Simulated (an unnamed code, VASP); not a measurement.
# AlAs: VASP beside the unnamed code, part 2 of 2

Wanted: the spread between two codes on one cell, functional and k mesh. The cell is taken from a series of VASP runs on this material, whose earlier steps may have relaxed, scaled or displaced it; both programs get it as it stands.

VASP 6.6.1 and the unnamed code.

So far: The starting structure; the unnamed code: zone-centre phonons, PBE.

## 3. VASP: zone-centre phonons, PBE

Level of this step: PBE; plane waves and PAW (As, Al) (VASP).

The same cell, functional and mesh now go to VASP, with its own data sets and cutoff.

Lines of VASP's logs that name or quote its potential files are left out.

File INCAR:

```
SYSTEM = AlAs
PREC = Accurate
ENCUT = 450
EDIFF = 1E-08
NELM = 100
ISMEAR = 0
SIGMA = 0.03
LREAL = .FALSE.
ALGO = Normal
GGA = PE
NBANDS = 10
LORBIT = 11
LWAVE = .FALSE.
LCHARG = .FALSE.
KPAR = 8
IBRION = 8
LEPSILON = .TRUE.
LPEAD = .TRUE.
ISIF = 2
```

File POSCAR:

```
AlAs
1.0
    0.0000000000      2.8662831273      2.8662831273
    2.8662831273      0.0000000000      2.8662831273
    2.8662831273      2.8662831273      0.0000000000
As Al
1 1
Direct
    0.7500000000      0.7500000000      0.7500000000
    0.0000000000      0.0000000000      0.0000000000
```

File KPOINTS:

```
Automatic mesh
0
Gamma
10 10 10
0 0 0
```

PAW data sets: As and Al (PBE family, release 64).

The run is started by

```
> mpirun -np 8 vasp_std
```

Numbers of over 12 decimals in the logs are rounded to 6 here.

The log of the run:

```text
[banner, memory and clock lines left out]
running    8 mpi-ranks, on    1 nodes
 distrk:  each k-point on    1 cores,    8 groups
 distr:  one band on    1 cores,    1 groups

 POSCAR found type information on POSCAR AsAl
 POSCAR found :  2 types and       2 ions
|                                                                             |
|           W    W    AA    RRRRR   N    N  II  N    N   GGGG   !!!           |
|           W    W   A  A   R    R  NN   N  II  NN   N  G    G  !!!           |
|           W    W  A    A  R    R  N N  N  II  N N  N  G       !!!           |
|           W WW W  AAAAAA  RRRRR   N  N N  II  N  N N  G  GGG   !            |
|           WW  WW  A    A  R   R   N   NN  II  N   NN  G    G                |
|           W    W  A    A  R    R  N    N  II  N    N   GGGG   !!!           |
|                                                                             |
|     For optimal performance we recommend to set                             |
|       NCORE = 2 up to number-of-cores-per-socket                            |
|     NCORE specifies how many cores store one orbital (NPAR=cpu/NCORE).      |
|     This setting can greatly improve the performance of VASP for DFT.       |
|     The default, NCORE=1 might be grossly inefficient on modern             |
|     multi-core architectures or massively parallel machines. Do your        |
|     Unfortunately you need to use the default for GW and RPA                |
|     calculations (for HF NCORE is supported but not extensively tested      |
|     yet).                                                                   |
|                                                                             |

 LDA part: xc-table for (Slater+PW92), standard interpolation
 POSCAR, INCAR and KPOINTS ok, starting setup
 FFT: planning ... GRIDC
 FFT: planning ... GRID_SOFT
 FFT: planning ... GRID
 WAVECAR not read
 entering main loop
       N       E                     dE             d eps       ncg     rms          rms(c)
DAV:   1     0.123242748373E+02    0.12324E+02   -0.28140E+03   948   0.528E+02
DAV:   2    -0.877334503755E+01   -0.21098E+02   -0.19738E+02  1284   0.836E+01
DAV:   3    -0.959683438832E+01   -0.82349E+00   -0.82268E+00  1144   0.175E+01
DAV:   4    -0.960301740674E+01   -0.61830E-02   -0.61821E-02  1122   0.184E+00
DAV:   5    -0.960312946221E+01   -0.11206E-03   -0.11205E-03  1140   0.238E-01    0.311E+00
DAV:   6    -0.941739973710E+01    0.18573E+00   -0.35937E-01  1006   0.230E+00    0.180E+00
DAV:   7    -0.938751960566E+01    0.29880E-01   -0.16420E-01  1110   0.170E+00    0.670E-01
DAV:   8    -0.938811728340E+01   -0.59768E-03   -0.11287E-02  1002   0.528E-01    0.112E-01
DAV:   9    -0.938823207374E+01   -0.11479E-03   -0.41186E-04  1108   0.124E-01    0.644E-02
DAV:  10    -0.938837799145E+01   -0.14592E-03   -0.21727E-04  1046   0.843E-02    0.886E-03
DAV:  11    -0.938837969116E+01   -0.16997E-05   -0.24580E-05  1150   0.208E-02    0.657E-03
DAV:  12    -0.938837969819E+01   -0.70264E-08   -0.15240E-06  1048   0.717E-03    0.287E-03
DAV:  13    -0.938837982510E+01   -0.12691E-06   -0.69536E-07  1040   0.375E-03    0.143E-03
DAV:  14    -0.938837981374E+01    0.11357E-07   -0.31789E-08  1060   0.966E-04    0.582E-04
DAV:  15    -0.938837982150E+01   -0.77592E-08   -0.41126E-09   538   0.314E-04
   1 F= -.93883798E+01 E0= -.93883798E+01  d E =-.159568E-18
 Linear response reoptimize wavefunctions to high precision
DAV:   1    -0.938837982532E+01   -0.38177E-08   -0.60423E-10   786   0.144E-04
DAV:   2    -0.938837982529E+01    0.22965E-10   -0.55297E-11   526   0.487E-05
 Linear response to external field (no local field effect), progress :
  Direction:   1
       N       E                     dE             d eps       ncg     rms          rms(c)
RMM:   1    -0.138814047552E+01   -0.13881E+01   -0.59743E+00   547   0.356E+00
RMM:   2    -0.142365061609E+01   -0.35510E-01   -0.15220E-02   564   0.641E-01
RMM:   3    -0.142377167754E+01   -0.12106E-03   -0.21566E-04   564   0.803E-02
RMM:   4    -0.142377382582E+01   -0.21483E-05   -0.77231E-06   564   0.150E-02
RMM:   5    -0.142377391809E+01   -0.92272E-07   -0.38698E-07   564   0.335E-03
RMM:   6    -0.142377392000E+01   -0.19128E-08   -0.15112E-08   554   0.760E-04
 change of polarisation eV/A/(eV/A) component  1 :     2.848     1.580     0.317
 dielectric tensor                  component  1 :    11.941     6.070     1.216
 Linear response to external field (no local field effect), progress :
  Direction:   2
       N       E                     dE             d eps       ncg     rms          rms(c)
RMM:   1    -0.146271870176E+01   -0.14627E+01   -0.62917E+00   561   0.364E+00
RMM:   2    -0.149950868850E+01   -0.36790E-01   -0.17715E-02   564   0.673E-01
RMM:   3    -0.149964852869E+01   -0.13984E-03   -0.23487E-04   564   0.838E-02
RMM:   4    -0.149965092772E+01   -0.23990E-05   -0.85515E-06   564   0.153E-02
RMM:   5    -0.149965100794E+01   -0.80219E-07   -0.39801E-07   564   0.337E-03
RMM:   6    -0.149965101065E+01   -0.27141E-08   -0.91298E-09   553   0.762E-04
 change of polarisation eV/A/(eV/A) component  2 :     1.580     2.999    -0.417
 dielectric tensor                  component  2 :     6.070    12.524    -1.602
 Linear response to external field (no local field effect), progress :
  Direction:   3
[...]
RMM:   5    -0.122151653453E+01   -0.24455E-01   -0.15373E-03  5244   0.245E-01    0.270E-02
RMM:   6    -0.122237245710E+01   -0.85592E-03   -0.58425E-05  6437   0.391E-02    0.160E-02
RMM:   7    -0.122369513045E+01   -0.13227E-02   -0.27005E-05  5640   0.302E-02    0.193E-03
RMM:   8    -0.122372472869E+01   -0.29598E-04   -0.12509E-06  6295   0.388E-03    0.630E-04
RMM:   9    -0.122372192226E+01    0.28064E-05   -0.40774E-08  6154   0.190E-03    0.132E-04
RMM:  10    -0.122372507494E+01   -0.31527E-05    0.16218E-07  6293   0.393E-04    0.828E-05
RMM:  11    -0.122372224966E+01    0.28253E-05    0.34929E-07  5883   0.112E-04    0.110E-05
RMM:  12    -0.122372273994E+01   -0.49029E-06    0.57103E-07  4110   0.357E-05    0.550E-06
 change of polarisation eV/A/(eV/A) component  1 :     2.206     0.620     0.358
 dielectric tensor                  component  1 :     9.475     2.381     1.375
 Linear response to external field, progress :
  Direction:   2
       N       E                     dE             d eps       ncg     rms          rms(c)
RMM:   1    -0.114580915432E+01   -0.11458E+01   -0.48471E+00  1957   0.325E+00
RMM:   2    -0.117613806029E+01   -0.30329E-01   -0.13216E-02  2052   0.588E-01    0.149E+00
RMM:   3    -0.113743108917E+01    0.38707E-01   -0.34610E-02  5132   0.854E-01    0.847E-01
RMM:   4    -0.119706163919E+01   -0.59631E-01   -0.38661E-02  7287   0.966E-01    0.168E-01
RMM:   5    -0.122151659366E+01   -0.24455E-01   -0.15382E-03  5243   0.245E-01    0.270E-02
RMM:   6    -0.122237254498E+01   -0.85595E-03   -0.58646E-05  6437   0.391E-02    0.160E-02
RMM:   7    -0.122369511874E+01   -0.13226E-02   -0.27029E-05  5637   0.302E-02    0.193E-03
RMM:   8    -0.122372468872E+01   -0.29570E-04   -0.12715E-06  6300   0.389E-03    0.630E-04
RMM:   9    -0.122372180571E+01    0.28830E-05   -0.81732E-08  6158   0.190E-03    0.132E-04
RMM:  10    -0.122372499617E+01   -0.31905E-05    0.33560E-08  6305   0.394E-04    0.826E-05
RMM:  11    -0.122372229058E+01    0.27056E-05   -0.46523E-08  5881   0.109E-04    0.137E-05
RMM:  12    -0.122372271986E+01   -0.42927E-06   -0.61468E-08  4119   0.362E-05    0.555E-06
 change of polarisation eV/A/(eV/A) component  2 :     0.550     2.206     0.345
 dielectric tensor                  component  2 :     2.114     9.475     1.324
 Linear response to external field, progress :
  Direction:   3
       N       E                     dE             d eps       ncg     rms          rms(c)
RMM:   1    -0.114549081153E+01   -0.11455E+01   -0.48439E+00  1957   0.325E+00
RMM:   2    -0.117613720355E+01   -0.30646E-01   -0.13247E-02  2052   0.589E-01    0.149E+00
RMM:   3    -0.113743042967E+01    0.38707E-01   -0.34621E-02  5132   0.854E-01    0.847E-01
RMM:   4    -0.119705994579E+01   -0.59630E-01   -0.38666E-02  7278   0.966E-01    0.168E-01
RMM:   5    -0.122151711601E+01   -0.24457E-01   -0.15372E-03  5243   0.245E-01    0.270E-02
RMM:   6    -0.122237215445E+01   -0.85504E-03   -0.58370E-05  6431   0.391E-02    0.160E-02
RMM:   7    -0.122369510752E+01   -0.13230E-02   -0.26961E-05  5640   0.302E-02    0.193E-03
RMM:   8    -0.122372468119E+01   -0.29574E-04   -0.12501E-06  6294   0.389E-03    0.630E-04
RMM:   9    -0.122372179765E+01    0.28835E-05   -0.53140E-08  6151   0.190E-03    0.132E-04
RMM:  10    -0.122372498749E+01   -0.31898E-05    0.42216E-08  6300   0.394E-04    0.826E-05
RMM:  11    -0.122372227508E+01    0.27124E-05   -0.13770E-07  5869   0.110E-04    0.135E-05
RMM:  12    -0.122372270589E+01   -0.43080E-06   -0.57004E-08  4128   0.365E-05    0.551E-06
 change of polarisation eV/A/(eV/A) component  3 :     0.451     0.527     2.206
 dielectric tensor                  component  3 :     1.733     2.023     9.475
 Linear response DOF=           2
 Linear response progress:
  Degree of freedom:   1/  2
       N       E                     dE             d eps       ncg     rms          rms(c)
RMM:   1    -0.446011689780E-01   -0.44601E-01    0.88097E-02  7747   0.116E+00
RMM:   2    -0.447936238265E-01   -0.19245E-03   -0.98136E-04  5441   0.192E-01    0.832E-02
RMM:   3    -0.449685621380E-01   -0.17494E-03   -0.89060E-05  5632   0.403E-02    0.484E-02
RMM:   4    -0.453992511219E-01   -0.43069E-03   -0.72647E-05  5522   0.380E-02    0.619E-03
RMM:   5    -0.453969103294E-01    0.23408E-05   -0.58600E-06  5782   0.764E-03    0.222E-03
RMM:   6    -0.453898014392E-01    0.71089E-05   -0.56956E-08  5964   0.109E-03    0.131E-03
RMM:   7    -0.453858611052E-01    0.39403E-05   -0.17597E-08  5667   0.916E-04    0.880E-05
RMM:   8    -0.453858966820E-01   -0.35577E-07    0.72565E-09  5953   0.183E-04    0.669E-05
RMM:   9    -0.453861399923E-01   -0.24331E-06    0.32954E-08  5847   0.784E-05    0.885E-06
RMM:  10    -0.453861594480E-01   -0.19456E-07    0.47020E-08  6257   0.157E-05    0.534E-06
RMM:  11    -0.453861657302E-01   -0.62822E-08    0.52513E-08  5862   0.949E-06    0.108E-06
 first order change of Fermi-energy   0.45982E-03
 force on displaced ion       1 direction 1 :  -8.726  -0.000  -0.000
 Born effective charge ion    1 direction 1 :  -2.152   0.000   0.000
 Linear response progress:
  Degree of freedom:   2/  2
       N       E                     dE             d eps       ncg     rms          rms(c)
RMM:   1    -0.700205233940E-02   -0.70021E-02    0.16976E-03  8185   0.538E-01
RMM:   2    -0.593239447899E-02    0.10697E-02   -0.60434E-04  5324   0.138E-01    0.453E-02
RMM:   3    -0.585012090420E-02    0.82274E-04   -0.23257E-05  5585   0.315E-02    0.286E-02
RMM:   4    -0.578511475012E-02    0.65006E-04   -0.48180E-05  5354   0.310E-02    0.213E-03
RMM:   5    -0.577233455626E-02    0.12780E-04   -0.28590E-06  5752   0.391E-03    0.104E-03
RMM:   6    -0.576660830344E-02    0.57263E-05   -0.70051E-07  5618   0.170E-03    0.363E-04
RMM:   7    -0.576595071580E-02    0.65759E-06   -0.22429E-07  5737   0.525E-04    0.110E-04
RMM:   8    -0.576586118161E-02    0.89534E-07   -0.30465E-08  5803   0.157E-04    0.315E-05
RMM:   9    -0.576583890711E-02    0.22274E-07    0.21287E-08  5878   0.510E-05    0.637E-06
RMM:  10    -0.576582860958E-02    0.10298E-07   -0.14287E-08  5988   0.149E-05    0.163E-06
RMM:  11    -0.576583254218E-02   -0.39326E-08   -0.23171E-08  6278   0.557E-06    0.850E-07
 first order change of Fermi-energy  -0.18867E-03
 force on displaced ion       2 direction 1 :  -8.727  -0.000  -0.000
 Born effective charge ion    2 direction 1 :   2.151   0.000   0.000
 Born effective charges drift removed
 Linear response finished
```

OUTCAR, selected parts (step 3):

```text
ion  position               nearest neighbor table
   1  0.750  0.750  0.750-   2 2.48   2 2.48   2 2.48   2 2.48
   2  0.000  0.000  0.000-   1 2.48   1 2.48   1 2.48   1 2.48

  LATTYP: Found a face centered cubic cell.
 ALAT       =     5.7325662546

 Subroutine GETGRP returns: Found 24 space group operations
 (whereof 24 operations were pure point group operations)

The static configuration has the point symmetry T_d .

 Found     47 irreducible k-points:

   k-points           NKPTS =     47   k-points in BZ     NKDIM =     47   number of bands    NBANDS=     10

   dimension x,y,z NGX =    28 NGY =   28 NGZ =   28
   dimension x,y,z NGXF=    56 NGYF=   56 NGZF=   56

   ENCUT  =  450.0 eV  33.07 Ry    5.75 a.u.   7.01  7.01  7.01*2*pi/ulx,y,z

   NELECT =       8.0000    total number of electrons

 k-points in reciprocal lattice and weights: Automatic mesh
   0.00000000  0.00000000  0.00000000       0.001
   0.10000000  0.00000000  0.00000000       0.008
   0.20000000  0.00000000  0.00000000       0.008
   0.30000000  0.00000000  0.00000000       0.008
   0.40000000  0.00000000  0.00000000       0.008
   0.50000000  0.00000000  0.00000000       0.004
   0.10000000  0.10000000  0.00000000       0.006
   0.20000000  0.10000000  0.00000000       0.024
   0.30000000  0.10000000  0.00000000       0.024
[...]
-0.30000000  0.40000000  0.20000000       0.024
  -0.30000000  0.50000000  0.20000000       0.012

 average (electrostatic) potential at core
       1 -49.9036       2 -76.5561

  Total        0.0021182      0.0021182      0.0021182      0.0000000      0.0000000      0.0000000
  in kB        0.0720595      0.0720595      0.0720595      0.0000000      0.0000000      0.0000000
  external PRESSURE =       0.0720595 kB  Pullay stress =       0.0000000 kB

  energy-cutoff  :      450.00
  volume of cell :       47.10
      direct lattice vectors                 reciprocal lattice vectors
     0.000000000  2.866283127  2.866283127    -0.174441944  0.174441944  0.174441944
     2.866283127  0.000000000  2.866283127     0.174441944 -0.174441944  0.174441944
     2.866283127  2.866283127  0.000000000     0.174441944  0.174441944 -0.174441944

 POSITION                                       TOTAL-FORCE (eV/Angst)
 -----------------------------------------------------------------------------------
      4.29942      4.29942      4.29942        -0.000000     -0.000000      0.000000
      0.00000      0.00000      0.00000         0.000000      0.000000     -0.000000
 -----------------------------------------------------------------------------------
    total drift:                                0.000000      0.000000      0.000000

 MACROSCOPIC STATIC DIELECTRIC TENSOR (including local field effects in DFT)
 ------------------------------------------------------
           9.475294     0.000000     0.000000
           0.000000     9.475294     0.000000
           0.000000     0.000000     9.475294
 ------------------------------------------------------

 PIEZOELECTRIC TENSOR (including local field effects)  for field in x, y, z        (C/m^2)
          XX          YY          ZZ          XY          YZ          ZX
  --------------------------------------------------------------------------------
  x     0.00000     0.00000     0.00000    -0.00000     0.67507     0.00000
  y    -0.00000     0.00000    -0.00000     0.00000     0.00000     0.67507
  z     0.00000     0.00000     0.00000     0.67507     0.00000    -0.00000

 BORN EFFECTIVE CHARGES (including local field effects) (in |e|, cummulative output)
 ---------------------------------------------------------------------------------
 ion    1
    1    -2.15354     0.00000     0.00000
    2     0.00000    -2.15354    -0.00000
    3    -0.00000    -0.00000    -2.15354
 ion    2
    1     2.15354    -0.00000    -0.00000
    2    -0.00000     2.15354     0.00000
    3     0.00000     0.00000     2.15354

 Eigenvectors and eigenvalues of the dynamical matrix
 ----------------------------------------------------

   1 f  =   10.368913 THz    65.149800 2PiTHz  345.869700 cm-1    42.882358 meV
             X         Y         Z           dx          dy          dz
      4.299425  4.299425  4.299425    -0.514537    0.000000    0.000000
      0.000000  0.000000  0.000000     0.857468    0.000000    0.000000

   2 f  =   10.368913 THz    65.149800 2PiTHz  345.869700 cm-1    42.882358 meV
             X         Y         Z           dx          dy          dz
      4.299425  4.299425  4.299425     0.000000    0.514537    0.000000
      0.000000  0.000000  0.000000     0.000000   -0.857468    0.000000

   3 f  =   10.368913 THz    65.149800 2PiTHz  345.869700 cm-1    42.882358 meV
             X         Y         Z           dx          dy          dz
      4.299425  4.299425  4.299425     0.000000    0.000000   -0.514537
      0.000000  0.000000  0.000000     0.000000    0.000000    0.857468

   4 f/i=    0.000276 THz     0.001731 2PiTHz    0.009192 cm-1     0.001140 meV
             X         Y         Z           dx          dy          dz
      4.299425  4.299425  4.299425     0.000000   -0.857468    0.000000
      0.000000  0.000000  0.000000     0.000000   -0.514537    0.000000

   5 f/i=    0.000276 THz     0.001731 2PiTHz    0.009192 cm-1     0.001140 meV
             X         Y         Z           dx          dy          dz
      4.299425  4.299425  4.299425     0.000000    0.000000    0.857468
      0.000000  0.000000  0.000000     0.000000    0.000000    0.514537

   6 f/i=    0.000276 THz     0.001731 2PiTHz    0.009192 cm-1     0.001140 meV
             X         Y         Z           dx          dy          dz
      4.299425  4.299425  4.299425    -0.857468    0.000000    0.000000
      0.000000  0.000000  0.000000    -0.514537    0.000000    0.000000

 MACROSCOPIC STATIC DIELECTRIC TENSOR IONIC CONTRIBUTION
 ------------------------------------------------------
           2.041980    -0.000000    -0.000000
          -0.000000     2.041980     0.000000
          -0.000000     0.000000     2.041980
 ------------------------------------------------------

 ELASTIC MODULI CONTR FROM IONIC RELAXATION (kBar)
 Direction    XX          YY          ZZ          XY          YZ          ZX
 --------------------------------------------------------------------------------
 XX          -0.0000      0.0000      0.0000     -0.0000      0.0000     -0.0000
 YY           0.0000     -0.0000     -0.0000     -0.0000     -0.0000     -0.0000
 ZZ           0.0000     -0.0000     -0.0000      0.0000     -0.0000     -0.0000
 XY          -0.0000     -0.0000      0.0000   -184.3897      0.0000      0.0000
 YZ           0.0000     -0.0000     -0.0000      0.0000   -184.3897      0.0000
 ZX          -0.0000     -0.0000     -0.0000      0.0000      0.0000   -184.3897
 --------------------------------------------------------------------------------

 PIEZOELECTRIC TENSOR IONIC CONTR  for field in x, y, z        (C/m^2)
          XX          YY          ZZ          XY          YZ          ZX
  --------------------------------------------------------------------------------
  x     0.00000    -0.00000    -0.00000     0.00000    -0.57739     0.00000
  y    -0.00000    -0.00000    -0.00000    -0.00000     0.00000    -0.57739
  z    -0.00000    -0.00000     0.00000    -0.57739    -0.00000    -0.00000
```

## 4. Side by side

Known differences besides the potentials themselves: the data sets hold 18 valence electrons in the unnamed code (default PAW (the set named soft_2) files) and 8 in VASP; the cutoff is 420 eV in the unnamed code and 450 eV in VASP; VASP leaves aspherical gradient terms in its spheres out (LASPH is not set), the unnamed code keeps them. Total energies have different zeros and are not compared.

Both answers:

| quantity | unnamed code | VASP | difference |
| --- | --- | --- | --- |
| ε∞ xx | 9.52 | 9.48 | +0.42 % |
| ε∞ yy | 9.52 | 9.48 | +0.42 % |
| ε∞ zz | 9.52 | 9.48 | +0.42 % |
| Born charge of As1 (mean of the diagonal) (e) | -2.16 | -2.15 | -0.01 |
| Born charge of Al2 (mean of the diagonal) (e) | 2.16 | 2.15 | +0.01 |
| optical mode 1 to 3 (cm⁻¹) | 344.6 | 345.9 | -0.37 % |

Modes are paired by rising frequency and degeneracy, not by their patterns, so a pair may still set unlike modes beside each other.

## 5. Summary of results

| Property | Result |
| --- | --- |
| r.m.s. difference of the optical zone-centre modes, each program's sorted by frequency (zone-centre phonons, PBE) | 1.3 cm⁻¹ |

In words: The r.m.s. difference of the optical zone-centre modes, each program's sorted by frequency is 1.3 cm⁻¹ (zone-centre phonons, PBE). 1 further run of this series is not shown here. How closely two codes agree says nothing of how well the functional describes the real material.

[Lines on the potential files, build, host, timing and source positions are cut from VASP's logs without a mark.]

[Logs are printed without paths, hosts, clocks, repeated set-up lines and the standing remarks that a program may print on its own settings, such as how far it seeks lower states.]

[Hosts, paths, dates, database ids (printed as entryN), source tags and the programs' standing remarks are cut or masked in the printed files.]
